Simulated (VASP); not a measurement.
# YCu2 (Imma) in VASP: single point with PBEsol

Aim: the single point of YCu2 with PBEsol.

Program: VASP 6.6.1. These are calculated values, not measurements. Logs are shortened: lines on timing, memory, paths and dates and some standing lists are left out, and cuts for length are marked.

### Step 1. The cell of the first run

Symmetry: Imma, No. 74, orthorhombic system. Conventional cell: a = 4.304 Å, b = 6.857 Å, c = 7.341 Å, α = 90.00°, β = 90.00°, γ = 90.00°. Y (site symmetry mm2) has 12 Cu at 2.97 to 3.11 Å as nearest neighbours. Around Cu (site symmetry m) lie 4 Cu at 2.49 to 2.73 Å.

### Step 2. Single point, PBEsol

INCAR

```
SYSTEM = YCu2
PREC     = Accurate       ! precision mode
ENCUT    = 520            ! plane-wave cutoff, eV
EDIFF    = 1E-7           ! SCF threshold, eV
ISMEAR   = 0              ! smearing method
SIGMA    = 0.1            ! smearing width, eV
LREAL    = .False.        ! projectors in reciprocal space
LASPH    = .True.         ! aspherical terms in the spheres
NELM     = 100            ! most SCF steps
ALGO     = Normal         ! electronic algorithm
ISIF     = 2              ! what is computed and relaxed
LWAVE    = .False.        ! write WAVECAR
LCHARG   = .False.        ! write CHGCAR
GGA      = PS             ! functional
NBANDS   = 42             ! bands
```

KPOINTS

```
Automatic mesh
0
Gamma
  10 10 10
  0 0 0
```

POSCAR

```
YCu2
1.0
   -2.1519503743      3.4285582034      3.6704692687
    2.1519503743     -3.4285582034      3.6704692687
    2.1519503743      3.4285582034     -3.6704692687
Y Cu
2 4
Direct
    0.7930659247      0.5430659247      0.2500000000
    0.2069340753      0.4569340753      0.7500000000
    0.2156516978      0.1649154008      0.0507362970
    0.6141791038      0.1649154008      0.4492637030
    0.7843483022      0.8350845992      0.9492637030
    0.3858208962      0.8350845992      0.5507362970
```

Potentials or basis: VASP PAW PBE potentials, release 64 (Y_sv, Cu).

On the command line:

```console
$ cat potpaw_PBE.64/Y_sv/POTCAR potpaw_PBE.64/Cu/POTCAR > POTCAR
$ mpirun -np 1 vasp_std > vasp.out
```

OUTCAR:

```text
SYSTEM = YCu2
   PREC = Accurate
   ENCUT = 520
   EDIFF = 1E-7
   ISMEAR = 0
   LREAL = .False.
   LASPH = .True.
   NELM = 100
   ISIF = 2
   GGA = PS

 ion  position               nearest neighbor table
   1  0.793  0.543  0.250-   6 2.97   5 2.97   6 2.97   5 2.97   5 2.97   6 2.97   4 3.09   3 3.09
                             4 3.11   3 3.11   3 3.11   4 3.11   2 3.49   2 3.49   2 3.72   2 3.72
   2  0.207  0.457  0.750-   4 2.97   3 2.97   4 2.97   3 2.97   3 2.97   4 2.97   6 3.09   5 3.09
                             6 3.11   5 3.11   5 3.11   6 3.11   1 3.49   1 3.49   1 3.72   1 3.72
   3  0.216  0.165  0.051-   6 2.49   6 2.49   5 2.52   4 2.73   2 2.97   2 2.97   2 2.97   1 3.09
                             1 3.11   1 3.11
   4  0.614  0.165  0.449-   5 2.49   5 2.49   6 2.52   3 2.73   2 2.97   2 2.97   2 2.97   1 3.09
                             1 3.11   1 3.11
   5  0.784  0.835  0.949-   4 2.49   4 2.49   3 2.52   6 2.73   1 2.97   1 2.97   1 2.97   2 3.09
                             2 3.11   2 3.11
   6  0.386  0.835  0.551-   3 2.49   3 2.49   4 2.52   5 2.73   1 2.97   1 2.97   1 2.97   2 3.09
                             2 3.11   2 3.11

  LATTYP: Found a body centered orthorhombic cell.
 ALAT       =     4.3039007486
 B/A-ratio  =     1.5932329316
 C/A-ratio  =     1.7056477289

  Lattice vectors:

 A1 = (  -2.1519503743,   3.4285582034,   3.6704692687)
 A2 = (   2.1519503743,  -3.4285582034,   3.6704692687)
 A3 = (   2.1519503743,   3.4285582034,  -3.6704692687)

Analysis of symmetry for initial positions (statically):
=====================================================================
 Subroutine PRICEL returns:
 Original cell was already a primitive cell.

 Routine SETGRP: Setting up the symmetry group for a
 body centered orthorhombic supercell.

 Subroutine GETGRP returns: Found  8 space group operations
 (whereof  4 operations were pure point group operations)
 out of a pool of  8 trial point group operations.

The static configuration has the point symmetry C_2h.
 The point group associated with its full space group is D_2h.

Analysis of symmetry for dynamics (positions and initial velocities):
=====================================================================
 Subroutine PRICEL returns:
 Original cell was already a primitive cell.

 Routine SETGRP: Setting up the symmetry group for a
 body centered orthorhombic supercell.

 Subroutine GETGRP returns: Found  8 space group operations
 (whereof  4 operations were pure point group operations)
 out of a pool of  8 trial point group operations.

The dynamic configuration has the point symmetry C_2h.
 The point group associated with its full space group is D_2h.

 Subroutine INISYM returns: Found  8 space group operations
 (whereof  4 operations are pure point group operations),
 and found     1 'primitive' translations

----------------------------------------------------------------------------------------

                                     Primitive cell

  volume of cell :     108.3242

  direct lattice vectors                    reciprocal lattice vectors
    -2.151950374  3.428558203  3.670469269     0.000000000  0.145833896  0.136222364
     2.151950374 -3.428558203  3.670469269     0.232347365  0.000000000  0.136222364
     2.151950374  3.428558203 -3.670469269     0.232347365  0.145833896  0.000000000

  length of vectors
     5.464269981  5.464269981  5.464269981     0.199559659  0.269335907  0.274322481

  position of ions in fractional coordinates (direct lattice)
     0.793065925  0.543065925  0.250000000
     0.206934075  0.456934075  0.750000000
     0.215651698  0.164915401  0.050736297
     0.614179104  0.164915401  0.449263703
     0.784348302  0.835084599  0.949263703
     0.385820896  0.835084599  0.550736297

  ion indices of the primitive-cell ions
   primitive index   ion index
                 1           1
                 2           2
                 3           3
                 4           4
                 5           5
                 6           6

----------------------------------------------------------------------------------------

 KPOINTS: Automatic mesh

Automatic generation of k-mesh.
 Grid dimensions read from file:
 generate k-points for:   10   10   10

 Generating k-lattice:

  Cartesian coordinates                     Fractional coordinates (reciprocal lattice)
     0.000000000  0.014583390  0.013622236     0.100000000  0.000000000  0.000000000
     0.023234737  0.000000000  0.013622236     0.000000000  0.100000000  0.000000000
     0.023234737  0.014583390  0.000000000     0.000000000  0.000000000  0.100000000

  Length of vectors
     0.019955966  0.026933591  0.027432248

  Shift w.r.t. Gamma in fractional coordinates (k-lattice)
     0.000000000  0.000000000  0.000000000

 Subroutine IBZKPT returns following result:
 ===========================================

 Found    171 irreducible k-points:

 Following reciprocal coordinates:
            Coordinates               Weight
  0.000000  0.000000  0.000000      1.000000
  0.100000  0.000000  0.000000      4.000000
  0.200000  0.000000  0.000000      4.000000
  0.300000 -0.000000  0.000000      4.000000
  0.400000 -0.000000  0.000000      4.000000
  0.500000 -0.000000  0.000000      2.000000
[... 16 lines left out ...]
 -0.400000  0.200000 -0.000000      8.000000
 -0.300000  0.200000 -0.000000      8.000000
 [... further k-points ...]
   k-points           NKPTS =    171   k-points in BZ     NKDIM =    171   number of bands    NBANDS=     42
   number of dos      NEDOS =    301   number of ions     NIONS =      6
   total plane-waves  NPLWV =  74088
   dimension x,y,z NGX =    42 NGY =   42 NGZ =   42
   dimension x,y,z NGXF=    84 NGYF=   84 NGZF=   84
   ions per type =               2   4
   NGX,Y,Z   is equivalent  to a cutoff of  12.78, 12.78, 12.78 a.u.
   NGXF,Y,Z  is equivalent  to a cutoff of  25.56, 25.56, 25.56 a.u.
 SYSTEM =  YCu2
   PREC   = accura    normal or accurate (medium, high low for compatibility)
   ISTART =      0    job   : 0-new  1-cont  2-samecut
   ICHARG =      2    charge: 1-file 2-atom 10-const
   ISPIN  =      1    spin polarized calculation?
   LNONCOLLINEAR =      F non collinear calculations
   LSORBIT =      F    spin-orbit coupling
   LASPH  =      T    aspherical Exc in radial PAW
   ENCUT  =  520.0 eV  38.22 Ry    6.18 a.u.  10.16 10.16 10.16*2*pi/ulx,y,z
   NELM   =    100;   NELMIN=  2; NELMDL= -5     # of ELM steps
   EDIFF  = 0.1E-06   stopping-criterion for ELM
   LREAL  =      F    real-space projection
   EDIFFG = 0.1E-05   stopping-criterion for IOM
   NSW    =      0    number of steps for IOM
   IBRION =     -1    ionic relax: 0-MD 1-quasi-New 2-CG
   NFREE  =      0    steps in history (QN), initial steepest desc. (CG)
   ISIF   =      2    stress and relaxation
   ISYM   =      2    0-nonsym 1-usesym 2-fastsym
   POTIM  = 0.5000    time-step for ionic-motion
   TEBEG  =    0.0;   TEEND  =   0.0 temperature during run
   PSTRESS=    0.0 pullay stress
   NELECT =      66.0000    total number of electrons
   NUPDOWN=      -1.0000    fix difference up-down
   EMIN   =  10.00;   EMAX   =-10.00  energy-range for DOS
   EFERMI =   0.00;   METHOD = LEGACY
   ISMEAR =     0;   SIGMA  =   0.10  broadening in eV -4-tet -1-fermi 0-gaus
   EFERMI_NEDOS =   21; number of points for ismear=-14 and -15
   IALGO  =     38    algorithm
   IMIX   =      4    mixing-type and parameters
     AMIX     =   0.40;   BMIX     =  1.00
     AMIX_MAG =   1.60;   BMIX_MAG =  1.00
  volume/ion in A,a.u.               =      18.05       121.83
  Fermi-wavevector in a.u.,A,eV,Ry     =   1.387866  2.622687 26.207180  1.926173
  Thomas-Fermi vector in A             =   2.512047
   LORBIT       =      0    0 simple, 1 ext, 2 COOP (PROOUT), +10 PAW based schemes
   GGA     = PS    functional components
   LHFCALC =     F    Hartree Fock is set to
   AEXX    =    0.0000 exact exchange contribution
   IVDW    =     0    specifies the selected vdW correction
   LEPSILON=     F    determine dielectric tensor
   LRPA    =     F    only Hartree local field effects (RPA)
 non-spin polarized calculation
 Gauss-broadening in eV      SIGMA  =   0.10
  energy-cutoff  :      520.00
  volume of cell :      108.32
 maximum number of plane-waves:      2940
 NGX is ok and might be reduce to    42
   NGX = 21   NGY = 21   NGZ = 21

 number of electron      66.0000006 magnetization

 Free energy of the ion-electron system (eV)
  ---------------------------------------------------
  ext. energy  EPLUGINS =         0.00000000
  ---------------------------------------------------
  free energy    TOTEN  =       -32.31027877 eV

  energy without entropy =      -32.29117056  energy(sigma->0) =      -32.30072467

 E-fermi :   5.1381     XC(G=0): -11.2094

 val. band max:        5.1381139616   @ k =   0.3000   0.3000   0.0000
 cond. band min:       5.1398925919   @ k =   0.4000  -0.3000   0.1000
 fundamental gap:      0.0017786303
 Fermi energy:         5.1381225204

 k-point     1 :       0.0000    0.0000    0.0000
  band No.  band energies     occupation
      1     -37.4204      2.00000
      2     -37.3742      2.00000
      3     -17.6388      2.00000
      4     -17.4965      2.00000
      5     -17.4004      2.00000
      6     -17.3870      2.00000
[... 34 lines left out ...]
     41       9.4761      0.00000
     42       9.7191      0.00000

 k-point     2 :       0.1000    0.0000    0.0000
  band No.  band energies     occupation
      1     -37.4194      2.00000
      2     -37.3753      2.00000
      3     -17.6312      2.00000
      4     -17.4981      2.00000
      5     -17.4044      2.00000
      6     -17.3830      2.00000
[... 34 lines left out ...]
     41       9.3419      0.00000
     42       9.8770      0.00000

 k-point     3 :       0.2000    0.0000    0.0000
  band No.  band energies     occupation
      1     -37.4164      2.00000
      2     -37.3782      2.00000
      3     -17.6090      2.00000
      4     -17.5021      2.00000
      5     -17.4109      2.00000
      6     -17.3791      2.00000
[... 897 lines left out ...]
      4     -17.5133      2.00000
      5     -17.4454      2.00000
      6     -17.4056      2.00000
[... 34 lines left out ...]
     41       9.2855      0.00000
     42      10.4726      0.00000

 k-point    24 :      -0.3000    0.2000   -0.0000
  band No.  band energies     occupation
      1     -37.4115      2.00000
      2     -37.3816      2.00000
      3     -17.5680      2.00000
      4     -17.5063      2.00000
      5     -17.4410      2.00000
      6     -17.3964      2.00000
[... 34 lines left out ...]
     41       9.4694      0.00000
     42      10.2399      0.00000

 [... further k-points ...]
[... 5 lines left out ...]
  --------------------------------------------------------------------------------------
  -------------------------------------------------------------------------------------
  Total       -2.9679194     -2.6183842     -2.9239042      0.0000000      0.0000000      0.0000000
  in kB      -43.8972516    -38.7274219    -43.2462399      0.0000000      0.0000000      0.0000000
  external PRESSURE =     -41.9569711 kB  Pullay stress =       0.0000000 kB

 VOLUME and BASIS-vectors are now :
 -----------------------------------------------------------------------------
  energy-cutoff  :      520.00
  volume of cell :      108.32
      direct lattice vectors                 reciprocal lattice vectors
    -2.151950374  3.428558203  3.670469269     0.000000000  0.145833896  0.136222364
     2.151950374 -3.428558203  3.670469269     0.232347365  0.000000000  0.136222364
     2.151950374  3.428558203 -3.670469269     0.232347365  0.145833896  0.000000000

 POSITION                                       TOTAL-FORCE (eV/Angst)
 -----------------------------------------------------------------------------------
      0.00000      1.71428      3.98661         0.000000     -0.000000     -0.047886
      2.15195      1.71428     -0.31614        -0.000000      0.000000      0.047886
      0.00000      0.34790      1.21063        -0.000000      0.022400      0.009082
     -0.00000      3.08065      1.21063         0.000000     -0.022400      0.009082
      2.15195      3.08065      2.45984         0.000000     -0.022400     -0.009082
      2.15195      0.34790      2.45984         0.000000      0.022400     -0.009082
 -----------------------------------------------------------------------------------
    total drift:                                0.000000      0.000000     -0.000000

  FREE ENERGIE OF THE ION-ELECTRON SYSTEM (eV)
  ---------------------------------------------------
  free  energy   TOTEN  =       -32.3102787705 eV

  energy  without entropy=      -32.2911705648  energy(sigma->0) =      -32.30072467
```

Run time: 21 min. Hardware: 1 thread of Intel Xeon Platinum 8259CL at 2.50GHz (Skylake/Cascade Lake), shared host; peak memory 0.75 GiB.

Results:

```yaml
Free_energy: -32.3103 eV
Pressure: -4.2 GPa
Largest_force: 0.048 eV/Å
Band_gap_on_the_k_mesh: none (metal or under the smearing width)
```

Forces on the atoms (eV/Å):
```
Y    0.000  0.000 -0.048
Y    0.000  0.000  0.048
Cu   0.000  0.022  0.009
Cu   0.000 -0.022  0.009
Cu   0.000 -0.022 -0.009
Cu   0.000  0.022 -0.009
```

Levels at points of the mesh, in eV from the Fermi level:
| k point | band 29 | band 30 | band 31 | band 32 | band 33 | band 34 | band 35 | band 36 | band 37 | band 38 |
| --- | --- | --- | --- | --- | --- | --- | --- | --- | --- | --- |
| (0.00, 0.00, 0.00) | -2.27 | -1.79 | -0.93 | -0.40 | -0.30 | -0.03 | -0.02 | 0.45 | 1.00 | 3.13 |
| (0.50, 0.00, 0.00) | -2.41 | -2.41 | -0.96 | -0.08 | 0.18 | 0.27 | 0.97 | 1.14 | 1.33 | 2.19 |
| (0.00, 0.50, 0.00) | -2.23 | -1.96 | -1.91 | -0.77 | -0.36 | 0.01 | 0.17 | 0.61 | 0.68 | 2.42 |
| (0.50, 0.50, 0.00) | -2.23 | -2.23 | -1.66 | -1.66 | -0.47 | -0.47 | 0.97 | 0.97 | 1.18 | 1.18 |
| (0.50, 0.50, 0.50) | -2.36 | -2.29 | -2.06 | -1.78 | 0.68 | 0.95 | 2.02 | 2.11 | 2.29 | 2.41 |

Caveat: the PAW data sets were made with another functional, which shifts forces and pressure a little.
